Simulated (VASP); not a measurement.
# In: convergence, band structure

In, I4/mmm (no. 139), 1 atom in the cell. PBEsol; PAW potentials In_d (PBE set). VASP 6.6.1.

Wanted: band energies at the path's corners within 0.006 eV.

What the run is for: bands; Accuracy asked: tight; Route: KPOINTS_OPT.

Band energies at the path's corners: counted from the Fermi level of the mesh, whose own shifts they hold.

POSCAR:
```
In
1.0
   -1.6254700000      1.6254700000      2.4737000000
    1.6254700000     -1.6254700000      2.4737000000
    1.6254700000      1.6254700000     -2.4737000000
In
1
Direct
    0.0000000000      0.0000000000      0.0000000000
```

The series start from Plane-wave cutoff (eV): 280; Smearing width (eV): 0.1; k-point mesh: 13 × 13 × 13; Electronic threshold (eV): 1e-6; Precision mode (PREC): Accurate; Bands in all (NBANDS): 21; Aspherical gradient terms in the spheres (LASPH): yes. Each series keeps the choices made before it, and each single choice may use up half of a tolerance.

## Plane-wave cutoff (eV)

| Plane-wave cutoff (eV) | Band energies at the path's corners, largest deviation (eV) | Time (s) |
|---|---|---|
| 190 | 0.1421 | 17 |
| 240 | 0.0275 | 36 |
| 280 | 0.0307 | 36 |
| 310 | 0.0193 | 52 |
| 380 | 0.0018 | 52 |
| 480 (reference) | 0.0000 | 52 |

Chosen: 380, the loosest value from which every tighter one stays within half of the tolerance.

## Smearing width (eV)

| Smearing width (eV) | Band energies at the path's corners, largest deviation (eV) | Time (s) |
|---|---|---|
| 0.4 | 0.0458 | 51 |
| 0.3 | 0.0336 | 55 |
| 0.2 | 0.0204 | 54 |
| 0.15 | 0.0151 | 52 |
| 0.1 | 0.0096 | 52 |
| 0.05 (reference) | 0.0000 | 49 |

Chosen: 0.05; the next looser run is off by more than half of the tolerance, so convergence isn't shown beyond this value.

These runs use the 13 × 13 × 13 mesh.

## k-point mesh

| k-point mesh | Band energies at the path's corners, largest deviation (eV) | Time (s) |
|---|---|---|
| 5 × 5 × 5 | 0.6231 | 19 |
| 7 × 7 × 7 | 0.1510 | 23 |
| 8 × 8 × 8 | 0.1103 | 26 |
| 10 × 10 × 10 | 0.0089 | 34 |
| 13 × 13 × 13 | 0.0452 | 49 |
| 16 × 16 × 16 | 0.0623 | 73 |
| 19 × 19 × 19 (reference) | 0.0000 | 104 |

Chosen: 19 × 19 × 19; the next looser run is off by more than half of the tolerance, so convergence isn't shown beyond this value.

## Electronic threshold (eV)

| Electronic threshold (eV) | Band energies at the path's corners, largest deviation (eV) | Time (s) |
|---|---|---|
| 0.001 | 0.0010 | 77 |
| 0.0001 | 0.0004 | 89 |
| 1e-5 | 0.0001 | 91 |
| 1e-6 | 0.0001 | 104 |
| 1e-7 (reference) | 0.0000 | 108 |

Chosen: 0.001.

## Precision mode (PREC)

| Precision mode (PREC) | Band energies at the path's corners, largest deviation (eV) | Time (s) |
|---|---|---|
| SingleN | 0.0025 | 36 |
| Normal | 0.0001 | 36 |
| Accurate (reference) | 0.0000 | 77 |

Chosen: SingleN.

## Bands in all (NBANDS)

| Bands in all (NBANDS) | Band energies at the path's corners, largest deviation (eV) | Time (s) |
|---|---|---|
| 12 | 0.0019 | 20 |
| 13 | 0.0021 | 22 |
| 14 | 0.0023 | 24 |
| 16 | 0.0023 | 27 |
| 21 | 0.0013 | 36 |
| 31 (reference) | 0.0000 | 53 |

Chosen: 12.

## Aspherical gradient terms in the spheres (LASPH)

| Aspherical gradient terms in the spheres (LASPH) | Band energies at the path's corners, largest deviation (eV) | Time (s) |
|---|---|---|
| no | 0.0002 | 19 |
| yes (reference) | 0.0000 | 20 |

Chosen: no.

## All choices together

| Input | Band energies at the path's corners, largest deviation (eV) | Time (s) |
|---|---|---|
| the program's defaults (naive) | 0.1010 | 5.5 |
| chosen settings | 0.0023 | 19 |
| reference settings throughout | 0.0000 | 183 |

The chosen settings stay within the tolerance of the reference run, but the reference itself isn't shown to be converged in: Smearing width (eV), k-point mesh.

## The input

INCAR:
```
SYSTEM = In
GGA      = PS             ! functional
ISMEAR   = 1              ! smearing method
SIGMA    = 0.05           ! smearing width, eV
LWAVE    = .FALSE.        ! write WAVECAR
LCHARG   = .FALSE.        ! write CHGCAR
NBANDS   = 12             ! bands
PREC     = SingleN        ! precision mode
LASPH    = .FALSE.        ! aspherical terms in the spheres
LREAL    = .FALSE.        ! projectors in reciprocal space
ALGO     = Normal         ! electronic algorithm
EDIFF    = 0.001          ! SCF threshold, eV
NELM     = 120            ! most SCF steps
GGA_COMPAT= .FALSE.      
ENCUT    = 380            ! plane-wave cutoff, eV
```

KPOINTS:
```
Automatic mesh
0
Gamma
  19 19 19
  0 0 0
```

KPOINTS_OPT:
```
path GXYSGZS1NPY1Z,XP
12
line-mode
reciprocal
 0.0000000000  0.0000000000  0.0000000000  G
 0.0000000000  0.0000000000  0.5000000000  X

 0.0000000000  0.0000000000  0.5000000000  X
-0.2158906645  0.2158906645  0.5000000000  Y

-0.2158906645  0.2158906645  0.5000000000  Y
-0.3579453323  0.3579453323  0.3579453323  S

-0.3579453323  0.3579453323  0.3579453323  S
 0.0000000000  0.0000000000  0.0000000000  G

 0.0000000000  0.0000000000  0.0000000000  G
 0.5000000000  0.5000000000 -0.5000000000  Z

 0.5000000000  0.5000000000 -0.5000000000  Z
 0.3579453323  0.6420546677 -0.3579453323  S1

 0.3579453323  0.6420546677 -0.3579453323  S1
 0.0000000000  0.5000000000  0.0000000000  N

 0.0000000000  0.5000000000  0.0000000000  N
 0.2500000000  0.2500000000  0.2500000000  P

 0.2500000000  0.2500000000  0.2500000000  P
 0.5000000000  0.5000000000 -0.2158906645  Y1

 0.5000000000  0.5000000000 -0.2158906645  Y1
 0.5000000000  0.5000000000 -0.5000000000  Z

 0.0000000000  0.0000000000  0.5000000000  X
 0.2500000000  0.2500000000  0.2500000000  P
```

Commands:
```
cat potpaw_PBE.64/In_d/POTCAR > POTCAR
mpirun -np 1 vasp_std > vasp.out
```

The chosen input took VASP 6.6.1 19 s on 1 core (Intel Xeon Platinum 8259CL @ 2.50GHz (Skylake/Cascade Lake)), a shared host.

## An input that fails: fixed density asked without a density file (and a path of k points in place of the mesh)

VASP's message: ERROR: charge density could not be read from file CHGCAR for ICHARG>10.

Changes against the starting input:
```
- NELM = 120
+ NELM = 61
+ ICHARG = 11
```
